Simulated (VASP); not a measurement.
# HfZrW4 (F-43m) in VASP: notebook, part 2 of 2

VASP 6.6.1. Earlier steps stand in the parts before.

**3. Single point, PBEsol**

Input file INCAR:

```
PREC = Accurate ; ENCUT = 500
EDIFF = 1E-6 ; ISMEAR = 0
SIGMA = 0.3 ; LREAL = False
LASPH = True ; NELM = 120
ALGO = Normal ; ISIF = 2
LWAVE = False ; LCHARG = False
GGA = PS ; NBANDS = 48
GGA_COMPAT = False
```

Input file KPOINTS:

```
regular mesh
0
Gamma
  3 3 3
```

Input file POSCAR:

```
HfZrW4
1.0
    5.3832310000      0.0000000000      0.0000000000
    2.6916155000      4.6620148004      0.0000000000
    2.6916155000      1.5540049335      4.3953897058
Zr Hf W
1 1 4
Direct
    0.0000000000      0.0000000000      0.0000000000
    0.7500000000      0.7500000000      0.7500000000
    0.3750300000      0.3750300000      0.3750300000
    0.8749100000      0.3750300000      0.3750300000
    0.3750300000      0.3750300000      0.8749100000
    0.3750300000      0.8749100000      0.3750300000
```

Potentials or basis: VASP PAW PBE potentials, release 64 (Zr_sv, Hf_pv, W_sv).

The run is started by

```
$ cat potpaw_PBE.64/Zr_sv/POTCAR potpaw_PBE.64/Hf_pv/POTCAR potpaw_PBE.64/W_sv/POTCAR > POTCAR
$ mpirun -np 1 vasp_std > vasp.out
```

OUTCAR:

```text
PREC = Accurate
   ENCUT = 500
   EDIFF = 1E-6
   ISMEAR = 0
   LREAL = False
   LASPH = True
   NELM = 120
   ISIF = 2
   GGA = PS

 ion  position               nearest neighbor table
   1  0.000  0.000  0.000-   4 3.16   3 3.16   4 3.16   3 3.16   5 3.16   6 3.16   3 3.16   4 3.16
                             5 3.16   5 3.16   6 3.16   6 3.16   2 3.30   2 3.30   2 3.30   2 3.30
   2  0.750  0.750  0.750-   3 3.16   4 3.16   3 3.16   4 3.16   5 3.16   6 3.16   4 3.16   3 3.16
                             5 3.16   5 3.16   6 3.16   6 3.16   1 3.30   1 3.30   1 3.30   1 3.30
   3  0.375  0.375  0.375-   6 2.69   5 2.69   4 2.69   6 2.69   5 2.69   4 2.69   2 3.16   2 3.16
                             2 3.16   1 3.16   1 3.16   1 3.16
   4  0.875  0.375  0.375-   6 2.69   5 2.69   3 2.69   6 2.69   5 2.69   3 2.69   2 3.16   2 3.16
                             2 3.16   1 3.16   1 3.16   1 3.16
   5  0.375  0.375  0.875-   6 2.69   4 2.69   3 2.69   6 2.69   3 2.69   4 2.69   2 3.16   2 3.16
                             2 3.16   1 3.16   1 3.16   1 3.16
   6  0.375  0.875  0.375-   5 2.69   4 2.69   3 2.69   5 2.69   3 2.69   4 2.69   2 3.16   2 3.16
                             2 3.16   1 3.16   1 3.16   1 3.16

  LATTYP: Found a face centered cubic cell.
 ALAT       =     7.6130382895

  Lattice vectors:

 A1 = (   5.3832310000,   0.0000000000,   0.0000000000)
 A2 = (   2.6916155000,   4.6620148004,   0.0000000000)
 A3 = (   2.6916155000,   1.5540049335,   4.3953897058)

Analysis of symmetry for initial positions (statically):
=====================================================================
 Subroutine PRICEL returns:
 Original cell was already a primitive cell.

 Routine SETGRP: Setting up the symmetry group for a
 face centered cubic supercell.

 Subroutine GETGRP returns: Found 24 space group operations
 (whereof 24 operations were pure point group operations)
 out of a pool of 48 trial point group operations.

The static configuration has the point symmetry T_d .

Analysis of symmetry for dynamics (positions and initial velocities):
=====================================================================
 Subroutine PRICEL returns:
 Original cell was already a primitive cell.
[... 120 lines left out ...]
   GGA     = PS    functional components
   LHFCALC =     F    Hartree Fock is set to
   AEXX    =    0.0000 exact exchange contribution
   IVDW    =     0    specifies the selected vdW correction
   LEPSILON=     F    determine dielectric tensor
   LRPA    =     F    only Hartree local field effects (RPA)
 non-spin polarized calculation
 Gauss-broadening in eV      SIGMA  =   0.30
  energy-cutoff  :      500.00
  volume of cell :      110.31
 maximum number of plane-waves:      2822
   NGX = 19   NGY = 19   NGZ = 19

 number of electron      78.0000000 magnetization

 Free energy of the ion-electron system (eV)
  ---------------------------------------------------
  ext. energy  EPLUGINS =         0.00000000
  ---------------------------------------------------
  free energy    TOTEN  =       -75.51666605 eV

  energy without entropy =      -75.32276097  energy(sigma->0) =      -75.41971351

 E-fermi :   8.7864     XC(G=0): -12.6856

 val. band max:        8.7608983048   @ k =  -0.3333   0.3333   0.0000
 cond. band min:       8.8737314933   @ k =   0.0000   0.0000   0.0000
 fundamental gap:      0.1128331886
 Fermi energy:         8.7864098287

 k-point     1 :       0.0000    0.0000    0.0000
  band No.  band energies     occupation
      1     -64.8071      2.00000
      2     -64.6588      2.00000
      3     -64.6588      2.00000
      4     -64.6588      2.00000
      5     -39.4422      2.00000
      6     -30.0743      2.00000
[... 193 lines left out ...]
     47      12.1659      0.00000
     48      12.4079      0.00000

------------------------ aborting loop because EDIFF is reached ----------------------------------------

  FORCE on cell =-STRESS in cart. coord.  units (eV):
  Direction    XX          YY          ZZ          XY          YZ          ZX
  --------------------------------------------------------------------------------------
  -------------------------------------------------------------------------------------
  Total       -2.6739674     -2.6739674     -2.6739674     -0.0000000     -0.0000000     -0.0000000
  in kB      -38.8376228    -38.8376228    -38.8376228     -0.0000000     -0.0000000     -0.0000000
  external PRESSURE =     -38.8376228 kB  Pullay stress =       0.0000000 kB

 VOLUME and BASIS-vectors are now :
 -----------------------------------------------------------------------------
  energy-cutoff  :      500.00
  volume of cell :      110.31
      direct lattice vectors                 reciprocal lattice vectors
     5.383231000  0.000000000  0.000000000     0.185762045 -0.107249767 -0.075837037
     2.691615500  4.662014800  0.000000000     0.000000000  0.214499534 -0.075837037
     2.691615500  1.554004933  4.395389706     0.000000000  0.000000000  0.227511112

 POSITION                                       TOTAL-FORCE (eV/Angst)
 -----------------------------------------------------------------------------------
      0.00000      0.00000      0.00000         0.000000     -0.000000     -0.000000
      8.07485      4.66201      3.29654         0.000000     -0.000000     -0.000000
      4.03775      2.33119      1.64840        -0.002750     -0.001588     -0.001123
      6.72872      2.33119      1.64840         0.002750     -0.001588     -0.001123
      5.38323      3.10801      3.84557         0.000000      0.000000      0.003368
      5.38323      4.66164      1.64840         0.000000      0.003176     -0.001123
 -----------------------------------------------------------------------------------
    total drift:                                0.000000      0.000000     -0.000000

  FREE ENERGIE OF THE ION-ELECTRON SYSTEM (eV)
  ---------------------------------------------------
  free  energy   TOTEN  =       -75.5166660456 eV

  energy  without entropy=      -75.3227609675  energy(sigma->0) =      -75.41971351
```

OSZICAR:

```text
N       E                     dE             d eps       ncg     rms          rms(c)
DAV:   1     0.948965727997E+03    0.94897E+03   -0.44286E+04   384   0.177E+03
DAV:   2    -0.146265138310E+02   -0.96359E+03   -0.93812E+03   384   0.555E+02
DAV:   3    -0.760716685482E+02   -0.61445E+02   -0.58281E+02   472   0.130E+02
DAV:   4    -0.791811666643E+02   -0.31095E+01   -0.30501E+01   592   0.222E+01
DAV:   5    -0.792645673830E+02   -0.83401E-01   -0.83321E-01   496   0.310E+00    0.681E+01
DAV:   6    -0.763317229682E+02    0.29328E+01   -0.36348E+00   448   0.115E+01    0.357E+01
DAV:   7    -0.755339498021E+02    0.79777E+00   -0.32356E+00   464   0.990E+00    0.828E+00
DAV:   8    -0.755312855191E+02    0.26643E-02   -0.32170E-01   528   0.285E+00    0.231E+00
DAV:   9    -0.755206426838E+02    0.10643E-01   -0.11641E-01   504   0.112E+00    0.137E+00
DAV:  10    -0.755167215167E+02    0.39212E-02   -0.12101E-02   536   0.453E-01    0.109E-01
DAV:  11    -0.755166790749E+02    0.42442E-04   -0.39448E-04   488   0.903E-02    0.102E-01
DAV:  12    -0.755166725088E+02    0.65661E-05   -0.57979E-05   488   0.325E-02    0.388E-02
DAV:  13    -0.755166663826E+02    0.61263E-05   -0.65720E-06   432   0.102E-02    0.361E-03
DAV:  14    -0.755166660456E+02    0.33701E-06   -0.29380E-07   264   0.308E-03
   1 F= -.75516666E+02 E0= -.75419714E+02  d E =-.193905E+00
```

It took 56 s on 1 thread of Intel Xeon 8259CL, shared host; peak memory 0.24 GiB.

What came out:

* Free energy: -75.5167 eV
* Pressure: -3.9 GPa
* Largest force: 0.003 eV/Å
* Band gap on the k mesh: zero (bands 39 and 40 overlap by 1.17 eV)

Forces in eV/Å, atoms in the order of the input:
```
Zr   0.000  0.000  0.000
Hf   0.000  0.000  0.000
W   -0.003 -0.002 -0.001
W    0.003 -0.002 -0.001
W    0.000  0.000  0.003
W    0.000  0.003 -0.001
```

Levels at points of the mesh, in eV from the Fermi level:
| k point | band 35 | band 36 | band 37 | band 38 | band 39 | band 40 | band 41 | band 42 | band 43 | band 44 |
| --- | --- | --- | --- | --- | --- | --- | --- | --- | --- | --- |
| (0.00, 0.00, 0.00) | -0.62 | 0.09 | 0.09 | 0.09 | 1.14 | 1.14 | 1.14 | 1.75 | 1.75 | 2.40 |

Caveat: the k points lie up to 0.48 Å⁻¹ apart, too coarse for converged energies and pressures of a metal; so wide a smearing shifts energies and pressures; the PAW data sets were made with another functional, which shifts forces and pressure a little; spin-orbit coupling is left out, which moves the levels of the heavy elements.

**4. Single point, PBEsol**

Input file INCAR:

```
SYSTEM = HfZrW4
ALGO = Normal ; EDIFF = 1E-6
ENCUT = 500 ; GGA = PS
GGA_COMPAT = .False. ; ISIF = 2
ISMEAR = 0 ; LASPH = .True.
LCHARG = .False. ; LREAL = .False.
LWAVE = .False. ; NBANDS = 48
NELM = 120 ; PREC = Accurate
SIGMA = 0.2
```

Input file KPOINTS:

```
k-points
0
Gamma
  3 3 3
  0 0 0
```

POSCAR is that of step 3.

Potentials or basis: VASP PAW PBE potentials, release 64 (Zr_sv, Hf_pv, W_sv).

The run is started by

```
$ cat potpaw_PBE.64/Zr_sv/POTCAR potpaw_PBE.64/Hf_pv/POTCAR potpaw_PBE.64/W_sv/POTCAR > POTCAR
$ mpirun -np 1 vasp_std > vasp.out
```

OUTCAR:

```text
SYSTEM = HfZrW4
   EDIFF = 1E-6
   ENCUT = 500
   GGA = PS
   ISIF = 2
   ISMEAR = 0
   LASPH = .True.
   LREAL = .False.
   NELM = 120
   PREC = Accurate

 ion  position               nearest neighbor table
   1  0.000  0.000  0.000-   4 3.16   3 3.16   4 3.16   3 3.16   5 3.16   6 3.16   3 3.16   4 3.16
                             5 3.16   5 3.16   6 3.16   6 3.16   2 3.30   2 3.30   2 3.30   2 3.30
   2  0.750  0.750  0.750-   3 3.16   4 3.16   3 3.16   4 3.16   5 3.16   6 3.16   4 3.16   3 3.16
[... 396 lines left out ...]
  -------------------------------------------------------------------------------------
  Total       -2.6293571     -2.6293571     -2.6293571     -0.0000000     -0.0000000      0.0000000
  in kB      -38.1896878    -38.1896878    -38.1896878     -0.0000000     -0.0000000      0.0000000
  external PRESSURE =     -38.1896878 kB  Pullay stress =       0.0000000 kB

 VOLUME and BASIS-vectors are now :
 -----------------------------------------------------------------------------
  energy-cutoff  :      500.00
  volume of cell :      110.31
      direct lattice vectors                 reciprocal lattice vectors
     5.383231000  0.000000000  0.000000000     0.185762045 -0.107249767 -0.075837037
     2.691615500  4.662014800  0.000000000     0.000000000  0.214499534 -0.075837037
     2.691615500  1.554004933  4.395389706     0.000000000  0.000000000  0.227511112

 POSITION                                       TOTAL-FORCE (eV/Angst)
 -----------------------------------------------------------------------------------
      0.00000      0.00000      0.00000         0.000000      0.000000      0.000000
      8.07485      4.66201      3.29654         0.000000      0.000000     -0.000000
      4.03775      2.33119      1.64840        -0.003980     -0.002298     -0.001625
      6.72872      2.33119      1.64840         0.003980     -0.002298     -0.001625
      5.38323      3.10801      3.84557         0.000000      0.000000      0.004874
      5.38323      4.66164      1.64840         0.000000      0.004595     -0.001625
 -----------------------------------------------------------------------------------
    total drift:                                0.000000      0.000000     -0.000000

  FREE ENERGIE OF THE ION-ELECTRON SYSTEM (eV)
  ---------------------------------------------------
  free  energy   TOTEN  =       -75.4580028612 eV

  energy  without entropy=      -75.3523866745  energy(sigma->0) =      -75.40519477
```

OSZICAR:

```text
N       E                     dE             d eps       ncg     rms          rms(c)
DAV:   1     0.948979681578E+03    0.94898E+03   -0.44286E+04   384   0.177E+03
DAV:   2    -0.145891225738E+02   -0.96357E+03   -0.93813E+03   384   0.555E+02
DAV:   3    -0.760401554476E+02   -0.61451E+02   -0.58303E+02   472   0.130E+02
DAV:   4    -0.791503028422E+02   -0.31101E+01   -0.30522E+01   592   0.222E+01
DAV:   5    -0.792336090537E+02   -0.83306E-01   -0.83227E-01   496   0.310E+00    0.681E+01
DAV:   6    -0.762747989631E+02    0.29588E+01   -0.36557E+00   456   0.116E+01    0.357E+01
DAV:   7    -0.754769773424E+02    0.79782E+00   -0.32548E+00   464   0.995E+00    0.816E+00
DAV:   8    -0.754716298105E+02    0.53475E-02   -0.32026E-01   528   0.285E+00    0.259E+00
DAV:   9    -0.754640586902E+02    0.75711E-02   -0.11758E-01   512   0.114E+00    0.142E+00
DAV:  10    -0.754580921476E+02    0.59665E-02   -0.15651E-02   496   0.526E-01    0.129E-01
DAV:  11    -0.754580207310E+02    0.71417E-04   -0.60324E-04   520   0.110E-01    0.127E-01
DAV:  12    -0.754580117741E+02    0.89570E-05   -0.78133E-05   536   0.354E-02    0.370E-02
DAV:  13    -0.754580028060E+02    0.89681E-05   -0.88524E-06   432   0.140E-02    0.624E-03
DAV:  14    -0.754580028612E+02   -0.55261E-07   -0.36032E-07   264   0.354E-03
   1 F= -.75458003E+02 E0= -.75405195E+02  d E =-.105616E+00
```

It took 59 s on 1 thread of Intel Xeon 8259CL, shared host; peak memory 0.24 GiB.

Results:

```
Free energy            : -75.4580 eV
Pressure               : -3.8 GPa
Largest force          : 0.005 eV/Å
Band gap on the k mesh : zero (bands 39 and 40 overlap by 1.17 eV)
```

Forces in eV/Å, atoms in the order of the input:
```
Zr   0.000  0.000  0.000
Hf   0.000  0.000  0.000
W   -0.004 -0.002 -0.002
W    0.004 -0.002 -0.002
W    0.000  0.000  0.005
W    0.000  0.005 -0.002
```

Caveat: the k points lie up to 0.48 Å⁻¹ apart, too coarse for converged energies and pressures of a metal; the PAW data sets were made with another functional, which shifts forces and pressure a little; spin-orbit coupling is left out, which moves the levels of the heavy elements.

**5. Single point, PBEsol**

Input file INCAR:

```
PREC     = Accurate       # precision mode
ENCUT    = 500            # plane-wave cutoff, eV
EDIFF    = 1E-6           # SCF threshold, eV
ISMEAR   = 0              # smearing method
SIGMA    = 0.1            # smearing width, eV
LREAL    = False          # projectors in reciprocal space
LASPH    = True           # aspherical terms in the spheres
NELM     = 120            # most SCF steps
ALGO     = Normal         # electronic algorithm
ISIF     = 2              # what is computed and relaxed
LWAVE    = False          # write WAVECAR
LCHARG   = False          # write CHGCAR
GGA      = PS             # functional
NBANDS   = 48             # bands
GGA_COMPAT= False
```

Input file KPOINTS:

```
regular mesh
0
Gamma
  3 3 3
```

POSCAR is that of step 4.

The run is started by

```
$ cat potpaw_PBE.64/Zr_sv/POTCAR potpaw_PBE.64/Hf_pv/POTCAR potpaw_PBE.64/W_sv/POTCAR > POTCAR
$ mpirun -np 1 vasp_std > vasp.out
```

Run time: 62 s. Hardware: 1 thread of Intel Xeon 8259CL, shared host; peak memory 0.24 GiB.

Results (log left out):

```
Free energy            : -75.4102 eV
Pressure               : -3.9 GPa
Largest force          : 0.003 eV/Å
Band gap on the k mesh : zero (bands 39 and 40 overlap by 1.17 eV)
```

Forces on the atoms (eV/Å):
```
Zr   0.000  0.000  0.000
Hf   0.000  0.000  0.000
W   -0.003 -0.002 -0.001
W    0.003 -0.002 -0.001
W    0.000  0.000  0.003
W    0.000  0.003 -0.001
```

Levels at points of the mesh, in eV from the Fermi level:
```tsv
k point	band 36	band 37	band 38	band 39	band 40	band 41	band 42	band 43
(0.00, 0.00, 0.00)	0.09	0.09	0.09	1.15	1.15	1.15	1.76	1.76
```

Caveat: the k points lie up to 0.48 Å⁻¹ apart, too coarse for converged energies and pressures of a metal; the PAW data sets were made with another functional, which shifts forces and pressure a little; spin-orbit coupling is left out, which moves the levels of the heavy elements.

**6. The runs side by side**

```tsv
smearing	gap on the mesh (eV)	pressure (GPa)
gaussian 0.5 eV	none	-3.9
gaussian 0.3 eV	none	-3.9
gaussian 0.2 eV	none	-3.8
gaussian 0.1 eV	none	-3.9
```

Alike in all rows: task single point; level PBEsol; potentials or basis VASP PAW PBE potentials, release 64 (Zr_sv, Hf_pv, W_sv); no spin polarisation; cell as given; k mesh 3 × 3 × 3; cutoff (eV) 500.

Caveats: all runs use coarse meshes; the PAW data sets were made with another functional, which shifts forces and pressure a little; spin-orbit coupling is left out, which moves the levels of the heavy elements; so wide a smearing shifts energies and pressures (at least some runs).

Absolute energies hang on the potentials; compare differences alone.

The gap in the log of VASP goes by the Fermi energy; the results here count the filled bands.